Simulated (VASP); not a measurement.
# LaS (Fm-3m) in VASP: a series of runs

Runs on LaS. Level: PBEsol. Tasks: single point, relaxation of cell and atoms.

Program: VASP 6.6.1. These are calculated values, not measurements. Logs are shortened: lines on timing, memory, paths and dates and some standing lists are left out, and cuts for length are marked.

**1. The cell of the first run**

The structure is cubic, space group Fm-3m (No. 225). The conventional cell has a = 5.766 Å, b = 5.766 Å, c = 5.766 Å, α = 90.00°, β = 90.00°, γ = 90.00°. Within 3.8 Å of La (site symmetry m-3m) lie 6 S at 2.88 Å. Within 3.8 Å of S (site symmetry m-3m) lie 6 La at 2.88 Å.

**2. Single point, PBEsol**

INCAR

```
SYSTEM = LaS
PREC = Accurate
ENCUT = 520
EDIFF = 1E-7
ISMEAR = -1
SIGMA = 0.1
LREAL = .False.
LASPH = .True.
NELM = 60
ALGO = Normal
ISIF = 2
LWAVE = .False.
LCHARG = .True.
GGA = PS
LELF = .True.
LVHAR = .True.
NBANDS = 16
```

KPOINTS

```
regular mesh
0
Gamma
  14 14 14
  0 0 0
```

POSCAR

```
LaS
1.0
    0.0000000000      2.8829138134      2.8829138134
    2.8829138134      0.0000000000      2.8829138134
    2.8829138134      2.8829138134      0.0000000000
La S
1 1
Direct
    0.0000000000      0.0000000000      0.0000000000
    0.5000000000      0.5000000000      0.5000000000
```

Potentials or basis: VASP PAW PBE potentials, release 64 (La, S).

Command:

```sh
$ cat potpaw_PBE.64/La/POTCAR potpaw_PBE.64/S/POTCAR > POTCAR
$ mpirun -np 1 vasp_std > vasp.out
```

OUTCAR:

```text
SYSTEM = LaS
   PREC = Accurate
   ENCUT = 520
   EDIFF = 1E-7
   ISMEAR = -1
   LREAL = .False.
   LASPH = .True.
   NELM = 60
   ISIF = 2
   GGA = PS

 ion  position               nearest neighbor table
   1  0.000  0.000  0.000-   2 2.88   2 2.88   2 2.88   2 2.88   2 2.88   2 2.88
   2  0.500  0.500  0.500-   1 2.88   1 2.88   1 2.88   1 2.88   1 2.88   1 2.88

  LATTYP: Found a face centered cubic cell.
 ALAT       =     5.7658276268

  Lattice vectors:

 A1 = (   0.0000000000,   2.8829138134,   2.8829138134)
 A2 = (   2.8829138134,   0.0000000000,   2.8829138134)
 A3 = (   2.8829138134,   2.8829138134,   0.0000000000)

Analysis of symmetry for initial positions (statically):
=====================================================================
 Subroutine PRICEL returns:
 Original cell was already a primitive cell.

 Routine SETGRP: Setting up the symmetry group for a
 face centered cubic supercell.

 Subroutine GETGRP returns: Found 48 space group operations
 (whereof 48 operations were pure point group operations)
 out of a pool of 48 trial point group operations.

The static configuration has the point symmetry O_h .

Analysis of symmetry for dynamics (positions and initial velocities):
=====================================================================
 Subroutine PRICEL returns:
 Original cell was already a primitive cell.

 Routine SETGRP: Setting up the symmetry group for a
 face centered cubic supercell.

 Subroutine GETGRP returns: Found 48 space group operations
 (whereof 48 operations were pure point group operations)
 out of a pool of 48 trial point group operations.

The dynamic configuration has the point symmetry O_h .

 Subroutine INISYM returns: Found 48 space group operations
 (whereof 48 operations are pure point group operations),
 and found     1 'primitive' translations

----------------------------------------------------------------------------------------

                                     Primitive cell

  volume of cell :      47.9209

  direct lattice vectors                    reciprocal lattice vectors
     0.000000000  2.882913813  2.882913813    -0.173435639  0.173435639  0.173435639
     2.882913813  0.000000000  2.882913813     0.173435639 -0.173435639  0.173435639
     2.882913813  2.882913813  0.000000000     0.173435639  0.173435639 -0.173435639

  length of vectors
     4.077055814  4.077055814  4.077055814     0.300399339  0.300399339  0.300399339

  position of ions in fractional coordinates (direct lattice)
     0.000000000  0.000000000  0.000000000
     0.500000000  0.500000000  0.500000000

  ion indices of the primitive-cell ions
   primitive index   ion index
                 1           1
                 2           2

----------------------------------------------------------------------------------------

 KPOINTS: regular mesh

Automatic generation of k-mesh.
 Grid dimensions read from file:
 generate k-points for:   14   14   14

 Generating k-lattice:

  Cartesian coordinates                     Fractional coordinates (reciprocal lattice)
    -0.012388260  0.012388260  0.012388260     0.071428571  0.000000000  0.000000000
     0.012388260 -0.012388260  0.012388260     0.000000000  0.071428571  0.000000000
     0.012388260  0.012388260 -0.012388260     0.000000000  0.000000000  0.071428571

  Length of vectors
     0.021457096  0.021457096  0.021457096

  Shift w.r.t. Gamma in fractional coordinates (k-lattice)
     0.000000000  0.000000000  0.000000000

 Subroutine IBZKPT returns following result:
 ===========================================

 Found    104 irreducible k-points:

 Following reciprocal coordinates:
            Coordinates               Weight
  0.000000  0.000000  0.000000      1.000000
  0.071429  0.000000  0.000000      8.000000
  0.142857  0.000000  0.000000      8.000000
  0.214286  0.000000  0.000000      8.000000
  0.285714  0.000000  0.000000      8.000000
  0.357143  0.000000  0.000000      8.000000
[... 16 lines left out ...]
  0.214286  0.142857  0.000000     24.000000
  0.285714  0.142857  0.000000     24.000000
 [... further k-points ...]
   k-points           NKPTS =    104   k-points in BZ     NKDIM =    104   number of bands    NBANDS=     16
   number of dos      NEDOS =    301   number of ions     NIONS =      2
   total plane-waves  NPLWV =  27000
   dimension x,y,z NGX =    30 NGY =   30 NGZ =   30
   dimension x,y,z NGXF=    60 NGYF=   60 NGZF=   60
   ions per type =               1   1
   NGX,Y,Z   is equivalent  to a cutoff of  12.23, 12.23, 12.23 a.u.
   NGXF,Y,Z  is equivalent  to a cutoff of  24.47, 24.47, 24.47 a.u.
 SYSTEM =  LaS
   PREC   = accura    normal or accurate (medium, high low for compatibility)
   ISTART =      0    job   : 0-new  1-cont  2-samecut
   ICHARG =      2    charge: 1-file 2-atom 10-const
   ISPIN  =      1    spin polarized calculation?
   LNONCOLLINEAR =      F non collinear calculations
   LSORBIT =      F    spin-orbit coupling
   LASPH  =      T    aspherical Exc in radial PAW
   ENCUT  =  520.0 eV  38.22 Ry    6.18 a.u.   7.58  7.58  7.58*2*pi/ulx,y,z
   NELM   =     60;   NELMIN=  2; NELMDL= -5     # of ELM steps
   EDIFF  = 0.1E-06   stopping-criterion for ELM
   LREAL  =      F    real-space projection
   EDIFFG = 0.1E-05   stopping-criterion for IOM
   NSW    =      0    number of steps for IOM
   IBRION =     -1    ionic relax: 0-MD 1-quasi-New 2-CG
   NFREE  =      0    steps in history (QN), initial steepest desc. (CG)
   ISIF   =      2    stress and relaxation
   ISYM   =      2    0-nonsym 1-usesym 2-fastsym
   POTIM  = 0.5000    time-step for ionic-motion
   TEBEG  =    0.0;   TEEND  =   0.0 temperature during run
   PSTRESS=    0.0 pullay stress
   NELECT =      17.0000    total number of electrons
   NUPDOWN=      -1.0000    fix difference up-down
   EMIN   =  10.00;   EMAX   =-10.00  energy-range for DOS
   EFERMI =   0.00;   METHOD = LEGACY
   ISMEAR =    -1;   SIGMA  =   0.10  broadening in eV -4-tet -1-fermi 0-gaus
   EFERMI_NEDOS =   21; number of points for ismear=-14 and -15
   IALGO  =     38    algorithm
   IMIX   =      4    mixing-type and parameters
     AMIX     =   0.40;   BMIX     =  1.00
     AMIX_MAG =   1.60;   BMIX_MAG =  1.00
  volume/ion in A,a.u.               =      23.96       161.69
  Fermi-wavevector in a.u.,A,eV,Ry     =   1.158909  2.190021 18.273590  1.343071
  Thomas-Fermi vector in A             =   2.295507
   LORBIT       =      0    0 simple, 1 ext, 2 COOP (PROOUT), +10 PAW based schemes
   GGA     = PS    functional components
   LHFCALC =     F    Hartree Fock is set to
   AEXX    =    0.0000 exact exchange contribution
   IVDW    =     0    specifies the selected vdW correction
   LEPSILON=     F    determine dielectric tensor
   LRPA    =     F    only Hartree local field effects (RPA)
 non-spin polarized calculation
  energy-cutoff  :      520.00
  volume of cell :       47.92
 maximum number of plane-waves:      1308
   NGX = 15   NGY = 15   NGZ = 15

 number of electron      17.0000001 magnetization

 Free energy of the ion-electron system (eV)
  ---------------------------------------------------
  ext. energy  EPLUGINS =         0.00000000
  ---------------------------------------------------
  free energy    TOTEN  =       -14.21103071 eV

  energy without entropy =      -14.17586034  energy(sigma->0) =      -14.19344552

 E-fermi :   9.2064     XC(G=0): -10.4446

 val. band max:        9.1948487695   @ k =   0.5000   0.2143   0.0000
 cond. band min:       9.2093039834   @ k =   0.3571   0.1429   0.0714
 fundamental gap:      0.0144552139
 Fermi energy:         9.2063578111

 k-point     1 :       0.0000    0.0000    0.0000
  band No.  band energies     occupation
      1     -23.6350      2.00000
      2      -7.1339      2.00000
      3      -7.1339      2.00000
      4      -7.1339      2.00000
      5      -4.7014      2.00000
      6       5.9988      2.00000
[... 8 lines left out ...]
     15      11.0109      0.00000
     16      11.6051      0.00000

 k-point     2 :       0.0714    0.0000    0.0000
  band No.  band energies     occupation
      1     -23.6303      2.00000
      2      -7.2486      2.00000
      3      -7.1372      2.00000
      4      -7.1372      2.00000
      5      -4.5743      2.00000
      6       5.8050      2.00000
[... 8 lines left out ...]
     15      11.2317      0.00000
     16      11.6124      0.00000

 k-point     3 :       0.1429    0.0000    0.0000
  band No.  band energies     occupation
      1     -23.6169      2.00000
      2      -7.5246      2.00000
      3      -7.1466      2.00000
      4      -7.1466      2.00000
      5      -4.2624      2.00000
      6       5.3294      2.00000
[... 8 lines left out ...]
     15      11.6084      0.00000
     16      11.6651      0.00000

 k-point     4 :       0.2143    0.0000    0.0000
  band No.  band energies     occupation
      1     -23.5974      2.00000
      2      -7.8515      2.00000
      3      -7.1600      2.00000
      4      -7.1600      2.00000
      5      -3.8806      2.00000
      6       4.7522      2.00000
[... 8 lines left out ...]
     15      11.6121      0.00000
     16      11.7508      0.00000

 k-point     5 :       0.2857    0.0000    0.0000
  band No.  band energies     occupation
      1     -23.5756      2.00000
      2      -8.1563      2.00000
      3      -7.1748      2.00000
      4      -7.1748      2.00000
      5      -3.5094      2.00000
      6       4.1999      2.00000
[... 8 lines left out ...]
     15      11.6161      0.00000
     16      11.9015      0.00000

 k-point     6 :       0.3571    0.0000    0.0000
  band No.  band energies     occupation
      1     -23.5559      2.00000
      2      -8.3974      2.00000
      3      -7.1879      2.00000
      4      -7.1879      2.00000
      5      -3.2022      2.00000
      6       3.7506      2.00000
[... 8 lines left out ...]
     15      11.6198      0.00000
     16      12.1591      0.00000

 k-point     7 :       0.4286    0.0000    0.0000
  band No.  band energies     occupation
      1     -23.5421      2.00000
      2      -8.5508      2.00000
      3      -7.1969      2.00000
      4      -7.1969      2.00000
      5      -2.9988      2.00000
      6       3.4573      2.00000
[... 8 lines left out ...]
     15      11.6223      0.00000
     16      12.2288      0.00000

 k-point     8 :       0.5000    0.0000    0.0000
  band No.  band energies     occupation
      1     -23.5372      2.00000
      2      -8.6033      2.00000
      3      -7.2001      2.00000
      4      -7.2001      2.00000
      5      -2.9274      2.00000
      6       3.3551      2.00000
[... 8 lines left out ...]
     15      11.6232      0.00000
     16      12.2189      0.00000

 k-point     9 :       0.0714    0.0714    0.0000
  band No.  band energies     occupation
      1     -23.6287      2.00000
      2      -7.2581      2.00000
      3      -7.1507      2.00000
      4      -7.1507      2.00000
      5      -4.5392      2.00000
      6       5.5534      2.00000
[... 8 lines left out ...]
     15      11.3508      0.00000
     16      11.6206      0.00000
[... 172 lines left out ...]
 k-point    19 :      -0.2143    0.0714    0.0000
  band No.  band energies     occupation
      1     -23.5870      2.00000
      2      -7.9646      2.00000
      3      -7.2225      2.00000
      4      -7.1459      2.00000
      5      -3.7313      2.00000
      6       4.4382      2.00000
[... 8 lines left out ...]
     15      11.6043      0.00000
     16      11.7789      0.00000

 k-point    20 :      -0.1429    0.0714    0.0000
  band No.  band energies     occupation
      1     -23.6072      2.00000
      2      -7.6652      2.00000
      3      -7.1985      2.00000
      4      -7.1346      2.00000
      5      -4.0816      2.00000
      6       4.9460      2.00000
[... 8 lines left out ...]
     15      11.6056      0.00000
     16      11.6903      0.00000

 k-point    21 :      -0.0714    0.0714    0.0000
  band No.  band energies     occupation
      1     -23.6226      2.00000
      2      -7.3972      2.00000
      3      -7.1680      2.00000
      4      -7.1315      2.00000
      5      -4.3943      2.00000
      6       5.4443      2.00000
[... 8 lines left out ...]
     15      11.5577      0.00000
     16      11.6070      0.00000

 k-point    22 :       0.1429    0.1429    0.0000
  band No.  band energies     occupation
      1     -23.6110      2.00000
      2      -7.5190      2.00000
      3      -7.1975      2.00000
      4      -7.1975      2.00000
      5      -4.2089      2.00000
      6       4.7759      2.00000
[... 8 lines left out ...]
     15      11.6277      0.00000
     16      11.6764      0.00000

 k-point    23 :       0.2143    0.1429    0.0000
  band No.  band energies     occupation
      1     -23.5965      2.00000
      2      -7.7121      2.00000
      3      -7.2261      2.00000
      4      -7.2143      2.00000
      5      -4.0088      2.00000
      6       4.4547      2.00000
[... 8 lines left out ...]
     15      11.6240      0.00000
     16      11.7223      0.00000

 k-point    24 :       0.2857    0.1429    0.0000
  band No.  band energies     occupation
      1     -23.5777      2.00000
      2      -7.9563      2.00000
      3      -7.2493      2.00000
      4      -7.2282      2.00000
      5      -3.7704      2.00000
      6       4.2078      2.00000
[... 8 lines left out ...]
     15      11.6093      0.00000
     16      11.7851      0.00000

 [... further k-points ...]

------------------------ aborting loop because EDIFF is reached ----------------------------------------

  FORCE on cell =-STRESS in cart. coord.  units (eV):
  Direction    XX          YY          ZZ          XY          YZ          ZX
  --------------------------------------------------------------------------------------
  -------------------------------------------------------------------------------------
  Total        0.5684381      0.5684381      0.5684381     -0.0000000      0.0000000     -0.0000000
  in kB       19.0050408     19.0050408     19.0050408     -0.0000000      0.0000000     -0.0000000
  external PRESSURE =      19.0050408 kB  Pullay stress =       0.0000000 kB

 VOLUME and BASIS-vectors are now :
 -----------------------------------------------------------------------------
  energy-cutoff  :      520.00
  volume of cell :       47.92
      direct lattice vectors                 reciprocal lattice vectors
     0.000000000  2.882913813  2.882913813    -0.173435639  0.173435639  0.173435639
     2.882913813  0.000000000  2.882913813     0.173435639 -0.173435639  0.173435639
     2.882913813  2.882913813  0.000000000     0.173435639  0.173435639 -0.173435639

 POSITION                                       TOTAL-FORCE (eV/Angst)
 -----------------------------------------------------------------------------------
      0.00000      0.00000      0.00000         0.000000     -0.000000      0.000000
      2.88291      2.88291      2.88291         0.000000      0.000000     -0.000000
 -----------------------------------------------------------------------------------
    total drift:                               -0.000000      0.000000      0.000000

  FREE ENERGIE OF THE ION-ELECTRON SYSTEM (eV)
  ---------------------------------------------------
  free  energy   TOTEN  =       -14.2110307111 eV

  energy  without entropy=      -14.1758603367  energy(sigma->0) =      -14.19344552
```

Run time: 75 s. Hardware: 1 thread of AMD EPYC 7R13 (Zen 3), shared host; peak memory 0.22 GiB.

What came out:

```
Free energy            : -14.2110 eV
Pressure               : 1.9 GPa
Band gap on the k mesh : zero (an odd number of electrons rules out a gap without spin polarisation)
```

Caveat: the PAW data sets were made with another functional, which shifts forces and pressure a little; spin-orbit coupling is left out, which moves the levels of the heavy elements.

**3. Single point, PBEsol**

This run uses another cell than the first one, of 24.22 Å³/atom.

INCAR

```
SYSTEM = LaS
ALGO = Normal
EDIFF = 1E-7
ENCUT = 520
GGA = PS
ISIF = 2
ISMEAR = -1
LASPH = .True.
LCHARG = .False.
LREAL = .False.
LWAVE = .False.
NBANDS = 16
NELM = 80
PREC = Accurate
SIGMA = 0.1
```

KPOINTS

```
k-points
0
Gamma
  14 14 14
  0 0 0
```

POSCAR

```
LaS
1.0
    0.0000000000      2.8932937791      2.8932937791
    2.8932937791      0.0000000000      2.8932937791
    2.8932937791      2.8932937791      0.0000000000
La S
1 1
Direct
    0.0000000000      0.0000000000      0.0000000000
    0.5000000000      0.5000000000      0.5000000000
```

Potentials or basis: VASP PAW PBE potentials, release 64 (La, S).

Command:

```sh
$ cat potpaw_PBE.64/La/POTCAR potpaw_PBE.64/S/POTCAR > POTCAR
$ mpirun -np 1 vasp_std > vasp.out
```

Wall time 72 s (1 thread of AMD EPYC 7R13 (Zen 3), shared host); peak memory 0.22 GiB.

The run converged. Its results:

- Free energy: -14.2156 eV
- Pressure: 0.9 GPa
- Band gap on the k mesh: zero (an odd number of electrons rules out a gap without spin polarisation)

Levels at points of the mesh, in eV from the Fermi level:
| k point | band 5 | band 6 | band 7 | band 8 | band 9 | band 10 | band 11 | band 12 |
| --- | --- | --- | --- | --- | --- | --- | --- | --- |
| (0.00, 0.00, 0.00) | -13.90 | -3.21 | -3.21 | -3.21 | 0.18 | 0.18 | 0.18 | 1.20 |
| (0.50, 0.00, 0.00) | -12.18 | -5.83 | -4.79 | -4.79 | 1.27 | 1.73 | 1.73 | 2.13 |
| (0.50, 0.50, 0.00) | -13.80 | -3.55 | -3.22 | -3.22 | -1.98 | 1.94 | 1.95 | 2.09 |

Caveat: the PAW data sets were made with another functional, which shifts forces and pressure a little; spin-orbit coupling is left out, which moves the levels of the heavy elements.

**4. Single point, PBEsol**

This run uses another cell than the first one, of 24.48 Å³/atom.

INCAR

```
SYSTEM = LaS
PREC = Accurate
ENCUT = 520
EDIFF = 1E-6
ISMEAR = -1
SIGMA = 0.1
LREAL = .False.
LASPH = .True.
NELM = 60
ALGO = Normal
ISIF = 2
LWAVE = .False.
LCHARG = .False.
GGA = PS
NBANDS = 16
```

KPOINTS

```
Automatic mesh
0
Gamma
  14 14 14
  0 0 0
```

POSCAR

```
LaS
1.0
    0.0000000000      2.9036036247      2.9036036247
    2.9036036247      0.0000000000      2.9036036247
    2.9036036247      2.9036036247      0.0000000000
La S
1 1
Direct
    0.0000000000      0.0000000000      0.0000000000
    0.5000000000      0.5000000000      0.5000000000
```

Command:

```sh
$ cat potpaw_PBE.64/La/POTCAR potpaw_PBE.64/S/POTCAR > POTCAR
$ mpirun -np 1 vasp_std > vasp.out
```

Wall time 70 s (1 thread of AMD EPYC 7R13 (Zen 3), shared host); peak memory 0.22 GiB.

Results (log left out):

| Item | Value |
| --- | --- |
| Free energy | -14.2170 eV |
| Pressure | -0.1 GPa |
| Band gap on the k mesh | zero (an odd number of electrons rules out a gap without spin polarisation) |

Levels at points of the mesh, in eV from the Fermi level:
```csv
k point,band 5,band 6,band 7,band 8,band 9,band 10,band 11,band 12
"(0.00, 0.00, 0.00)",-13.88,-3.21,-3.21,-3.21,0.18,0.18,0.18,1.19
"(0.50, 0.00, 0.00)",-12.22,-5.81,-4.77,-4.77,1.24,1.69,1.69,2.08
"(0.50, 0.50, 0.00)",-13.78,-3.58,-3.24,-3.24,-1.95,1.90,1.91,2.04
```

Caveat: the PAW data sets were made with another functional, which shifts forces and pressure a little; spin-orbit coupling is left out, which moves the levels of the heavy elements.

(Continued in part 2 of 2.)
